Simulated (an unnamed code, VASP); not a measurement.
# Cross-check of Ga64N63 (V_N) between VASP and the unnamed code

One calculation is typed for both programs; each brings its own data sets. How far apart do they land? The cell is taken from a series of runs on this material, whose earlier steps may have relaxed, scaled, displaced or heated it; both programs get it as it stands.

Calculated with the unnamed code; plane waves, with VASP 6.6.1 beside it; r2SCAN.

### 1. The starting structure

The cell holds 127 atoms: 64 Ga and 63 N. Cell: a = 15.136 Å, b = 15.136 Å, c = 12.166 Å, α = 125.7°, β = 125.7°, γ = 93.5°. It derives from GaN (GaN (P6_3mc)). Nearest the centre at fractional (0.552, 0.386, 0.500): Ga61 at 1.95 Å, Ga8 at 1.96 Å, Ga46 at 1.96 Å, Ga12 at 2.01 Å, N111 at 3.15 Å, N126 at 3.16 Å, N108 at 3.16 Å, N114 at 3.16 Å.

### 2. The unnamed code: single point, r2SCAN

The unnamed code runs on its PAW soft_1 files.

A single point takes one fixed geometry, so differences don't come from the geometry; what else differs is listed under the comparison.

File input.yaml:

```yaml
crystal:
  checkpoint: "../qp3_M2.relax.run"
  host: checkpoint
basis:
  ecutwfc: 500
  xc_grid: 2
hamiltonian:
  xc: r2scan
  pseudopotentials: { kind: paw, paw: { folder: soft_1 } }
kpoints:
  mp_grid: { grid: [1, 1, 1], shift: [0.25, 0.25, 0.25] }
scf:
  occupations: { method: fermi_dirac, width: 0.01 }
  max_iter: 80
output:
  forces: true
  eigenvalues: true
  charged_corrections: { defect_position: [0.552307, 0.38564, 0.5] }
checkpoint:
  read: "../qp3_M2.relax.run"
  write: "../qp3_M2.point_neutral.run"
  compress: false
  write_wavefunctions: false
  write_every: 100000
magnetization:
  spin_polarized: true
  initial_magnetization: 1
  spin_locking: { lock_magnetization: hard }
```

Started as:

```
$ dft run input.yaml --threads 32 --pin off --max-ram 56524MiB --backend cuda --events-out ev --progress --plain --runs-dir out --max-vram 78GiB
```

Log:

```text
Warning: This run holds its total moment fixed (magnetization.spin_locking.lock_magnetization: hard) and mixes its density by anderson or broyden (scf.mixing.algorithm, typed or taken by auto). Slabs  [...]
[...]
crystal.checkpoint: the structure is that of <dir>, a `relax` run, at its step 5: its result, under r2scan at a charge of 3 e; 127 atoms read, 0 with a starting moment; this deck's charge is 0 e; no d [...]
Engine: dft, aarch64-unknown-linux-gnu
[...]
Pseudopotential: Ga, paw, valence charge 13, recommended cutoff 500 eV (meta_gga), soft_1/Ga.paw
Pseudopotential: N, paw, valence charge 5, recommended cutoff 500 eV (meta_gga), soft_1/N.paw
Functional definition: r2SCAN
[...]
Crystal: 127 atoms, lattice volume = 1455.724 Å³
Basis set: ecut = 500 eV, 36923 PW (Γ), exchange–correlation on 240×240×180 points (8 copies of the dense FFT grid, shifted against one another)
[...]
Space group: P1 (ITA 1), of the structure as read, at distance tolerance 1.1e-4 Å
[...]
k-points: 1
[...]
Functional: x = r2scan, c = r2scan; τ floored in thin density (d = 2e-4 eV/Å³)
SCF iter   1: F=—  HF=-266929.647424 eV  |F-HF|=—  |Δ(HF+E_count)|=         —  Δρ=5.79e-2 (↑5.69e-2 ↓5.79e-2)  dr2=1.55e2  dr2_τ=4.50e0  dr2_m=3.02e-2  M=1.000 μB ∫|m|=1.048 μB  β_m=1.20  ethr=3.10e-3 [...]
preconditioner: auto → Resta (q_TF=auto, 2.622 Å⁻¹)  ε∞=4.4  [insulator: Δε(μ)=0.188 eV  Ē_g=17.830 eV  σ=0.010 eV  W_gap=1.00  n_scr=440 (ndim 8)  ℏωp=33.0 eV  f_vac=0.000  D(μ)=0.02/eV (n_scr^D=0)   [...]
spin=Collinear: Resta preconditioning applied to the charge; magnetization (m = ρ↑ − ρ↓) channel mixes plain (no charge-response kernel on spin).
[...]
SCF 1 converged in 18 iterations: F = -266900.027857 eV  dr2 = 1.04e-8
[...]
SCF converged after 18 iterations
[...]
```

It took 6.4 s on 1 × NVIDIA GB200 (shared by up to 2 runs) with 32 threads of Arm Neoverse V2, shared host; peak memory 2.1 GiB.

### 3. VASP: single point, r2SCAN

The same cell, functional, mesh and smearing now go to VASP, with its own data sets.

Lines of VASP's logs that name or quote its potential files are left out.

File INCAR:

```
SYSTEM = Ga64N63
PREC = Accurate
ENCUT = 580
EDIFF = 1E-06
NELM = 200
ISMEAR = -1
SIGMA = 0.01
LREAL = Auto
ALGO = Normal
METAGGA = R2SCAN
LASPH = .TRUE.
NBANDS = 665
ISPIN = 2
MAGMOM = 0 0 -0 0 0 0.01 0 0.02 0 0 0 -0 -0 0 0 0 0 0 0 0 0 0 0 0 0 0 0 0 0 0 -0 0 0 0 0 0 0.01 0 0 0 -0 -0 0 0 0 0.05 0 0.01 0 0 0 0 -0 0.01 0 -0 -0 0 0 0 0.02 0 0 -0 0 0.01 0 0.02 0 0 0 0 0 0 0 0 0 0 0 0 0 0 0 0 0 0 0 0 0 0 0 0 0 0 0 0 0.03 0 0 0 0 0.01 0 0 0 0 0.03 0.01 0 0 0.02 0 0.01 0 0 0 0 0 0 0.02 0 0 0 0 0 0.01 0
LORBIT = 11
LWAVE = .FALSE.
LCHARG = .FALSE.
ISIF = 2
ISYM = 0
NUPDOWN = 1
GGA_COMPAT = .FALSE.
LMIXTAU = .TRUE.
```

File POSCAR:

```
Ga64N63
1.0
   -9.5498178172      5.5135898875     10.3676634614
    9.5498178172     -5.5135898875     10.3676634614
    3.1832726057      5.5135898875    -10.3676634614
Ga N
64 63
Direct
    0.2068736128      0.0404070346      0.9979502739
    0.2068211570      0.2914659925      0.2491636399
    0.4565959439      0.0403856762      0.2478280683
    0.4571541161      0.2908811167      0.9987444712
[... 1 atom line left out ...]
    0.1657546143      0.3324796529      0.9986690354
    0.4157862840      0.0824014418      0.9981995309
    0.4153398446      0.3324789749      0.2482905809
[... 3 atom lines left out ...]
    0.4547374185      0.2888750050      0.4990836583
[... 2 atom lines left out ...]
    0.4155904828      0.0824482069      0.4990515891
    0.4155611364      0.3324522199      0.7492562518
[... 2 atom lines left out ...]
    0.4571850712      0.5413839198      0.2494081565
[... 7 atom lines left out ...]
    0.4567316377      0.5413772722      0.7489837348
[... 3 atom lines left out ...]
    0.4157018973      0.5830423887      0.4990444411
[... 2 atom lines left out ...]
    0.7069007485      0.2907670682      0.2483826177
[... 2 atom lines left out ...]
    0.6660548567      0.0826939656      0.2492699809
[... 4 atom lines left out ...]
    0.7078499094      0.2916352909      0.7503261379
[... 3 atom lines left out ...]
    0.6667678530      0.3322881169      0.4990795500
[... 1 atom line left out ...]
    0.9158607217      0.3324806025      0.7488613174
    0.7079977122      0.5415433765      0.0002051406
[... 2 atom lines left out ...]
    0.9575056563      0.7912316176      0.9994402413
[... 1 atom line left out ...]
    0.6661246355      0.8328716430      0.9994325093
    0.9166599971      0.5832682271      0.9999310245
    0.9158869963      0.8329475553      0.2491333272
    0.7079146063      0.5417864586      0.4990816006
    0.7068525564      0.7910447327      0.7487358918
    0.9576106948      0.5414753636      0.7497915651
[... 1 atom line left out ...]
    0.6661395587      0.5832917341      0.7498806675
[... 5 atom lines left out ...]
    0.3030552735      0.1360997758      0.0017161382
    0.3029399246      0.3851888813      0.2508580570
[... 2 atom lines left out ...]
    0.2608182187      0.1777678297      0.2495158575
[... 8 atom lines left out ...]
    0.2595272975      0.4269801146      0.4990756090
[... 4 atom lines left out ...]
    0.0099232267      0.6772762963      0.9994224946
[... 2 atom lines left out ...]
    0.2593364697      0.9267365605      0.9987975335
[... 8 atom lines left out ...]
    0.5510383618      0.1360369624      0.2497358807
[... 3 atom lines left out ...]
    0.5095860282      0.1769353208      0.9987530845
    0.5103152500      0.4268363649      0.2507001372
[... 1 atom line left out ...]
    0.7596094013      0.4270256864      0.9993493810
[... 2 atom lines left out ...]
    0.8003856432      0.3853637171      0.7484065023
    0.5102065084      0.1781053378      0.4990892502
    0.5103833052      0.4273432264      0.7486587151
[... 1 atom line left out ...]
    0.7586235967      0.4270078721      0.4990989546
[... 2 atom lines left out ...]
    0.8004074959      0.6334444993      0.9964036704
[... 5 atom lines left out ...]
    0.5511278946      0.6333883045      0.7472367126
[... 3 atom lines left out ...]
    0.5095034011      0.6769439563      0.4990787001
[... 1 atom line left out ...]
    0.7587137448      0.6752242859      0.7474800508
    0.7595457099      0.9269171455      0.4990905024
```

File KPOINTS:

```
Points of the shifted mesh
1
Reciprocal
 0.2500000000  0.2500000000  0.2500000000 1
```

Potentials, in the order of the species: Ga_d and N (PBE family, release 64).

Started as:

```
$ export OMP_NUM_THREADS=3
$ mpirun -np 1 vasp_std
```

Log:

```text
[banner, memory and clock lines left out]
running    1 mpi-ranks, on    1 nodes
[...]
Offloading initialized ...    1 GPUs detected
[...]
|                                                                             |
|               ----> ADVICE to this user running VASP <----                  |
|                                                                             |
|     You enforced a specific xc type in the INCAR file but a different       |
|     [... a line on the potential file left out ...]
|     I HOPE YOU KNOW WHAT YOU ARE DOING!                                     |
|                                                                             |

 LDA part: xc-table for (None), standard interpolation
 POSCAR, INCAR and KPOINTS ok, starting setup
[...]
entering main loop
       N       E                     dE             d eps       ncg     rms          rms(c)
DAV:   1     0.241805909600E+05    0.24181E+05   -0.42441E+05  2660   0.354E+03
DAV:   2     0.487125679607E+04   -0.19309E+05   -0.18531E+05  2660   0.103E+03
DAV:   3    -0.695370934552E+03   -0.55666E+04   -0.52441E+04  3092   0.359E+02
DAV:   4    -0.157557852304E+04   -0.88021E+03   -0.85312E+03  2848   0.139E+02
[...]
DAV:  20    -0.138905778177E+04   -0.22256E-05   -0.24434E-06  2016   0.173E-02    0.365E-03
DAV:  21    -0.138905779087E+04   -0.90943E-05   -0.20829E-06  1952   0.147E-02    0.161E-03
DAV:  22    -0.138905779023E+04    0.64034E-06   -0.66912E-06  2448   0.694E-03
   1 F= -.13890578E+04 E0= -.13890578E+04  d E =-.262736E-07  mag=     1.0000
```

Parts of OUTCAR (step 3):

```text
 magnetization (x)
# of ion       s       p       d       tot
------------------------------------------
    1       -0.000   0.000   0.000   0.000
    2        0.001   0.000  -0.000   0.001
    3       -0.000  -0.001  -0.000  -0.001
    4        0.001   0.002   0.000   0.003
    5        0.000  -0.000  -0.000   0.000
    6        0.010   0.005   0.000   0.015
[...]
125        0.001   0.001   0.000   0.002
  126        0.003   0.005   0.000   0.008
  127        0.001   0.001   0.000   0.002
--------------------------------------------------
tot          0.336   0.287   0.015   0.638
```

The run ends at a pressure of 1.31 GPa, with forces up to 1.1 eV/Å.

### 4. Side by side

Known differences besides the potentials themselves: VASP starts from the moments at which the unnamed code ended; VASP keeps PBE cores, the unnamed code makes them for the functional; the cutoff is 500 eV in the unnamed code and 580 eV in VASP (PREC = Accurate, projectors in real space); site moments are counted in spheres of each program's own size. Total energies have different zeros and are not compared.

Compared:

```
                             quantity  unnamed  VASP  difference
total moment, fixed by the input (μB)    1.00  1.00        0.00
                  moment on Ga46 (μB)    0.05  0.17       -0.11
```

Forces on 7 of the 127 atoms, those with the largest forces and the largest differences (eV/Å; atoms numbered as in POSCAR):

```
atom         unnamed x, y, z            VASP x, y, z
 Ga8    0.604, 0.863, -0.251    0.610, 0.930, -0.271
Ga12    -0.088, 0.052, 0.843    -0.097, 0.049, 0.914
Ga46   0.656, -0.378, -0.656   0.709, -0.407, -0.685
Ga61  -0.446, -0.955, -0.252  -0.500, -0.990, -0.271
 N68   0.224, -0.612, -0.010   0.226, -0.617, -0.011
 N97   -0.733, -0.090, 0.049   -0.735, -0.093, 0.051
N107    -0.288, 0.679, 0.049    -0.289, 0.679, 0.051
```

The forces differ by 7.6 meV/Å r.m.s., which is 4.9 % of the r.m.s. force of 0.157 eV/Å (both taken over all components). The two runs ended with unlike total or site moments, perhaps in different magnetic states; the other differences may follow from that, so they don't measure the programs' precision.

### 5. Outcome

```yaml
difference_in_moment_on_ga46_single_point_r2scan: -0.11 μB
```

What this shows: The difference in moment on Ga46 is -0.11 μB (single point, r2SCAN). The runs of the single point, r2SCAN pair ended with unlike moments, so it says little about numerical agreement. What causes the difference of the single point, r2SCAN pair stays open here. How closely two codes agree says nothing of how well the functional describes the real material.

[Lines on the potential files, build, host, timing and source positions are cut from VASP's logs without a mark.]

[Logs are printed without paths, hosts, clocks, repeated set-up lines and the standing remarks that a program may print on its own settings, such as how far it seeks lower states.]

[Hosts, paths, dates, database ids (printed as entryN), source tags and the programs' standing remarks are cut or masked in the printed files.]

[VASP runs that did not converge can be left out without a line of their own.]
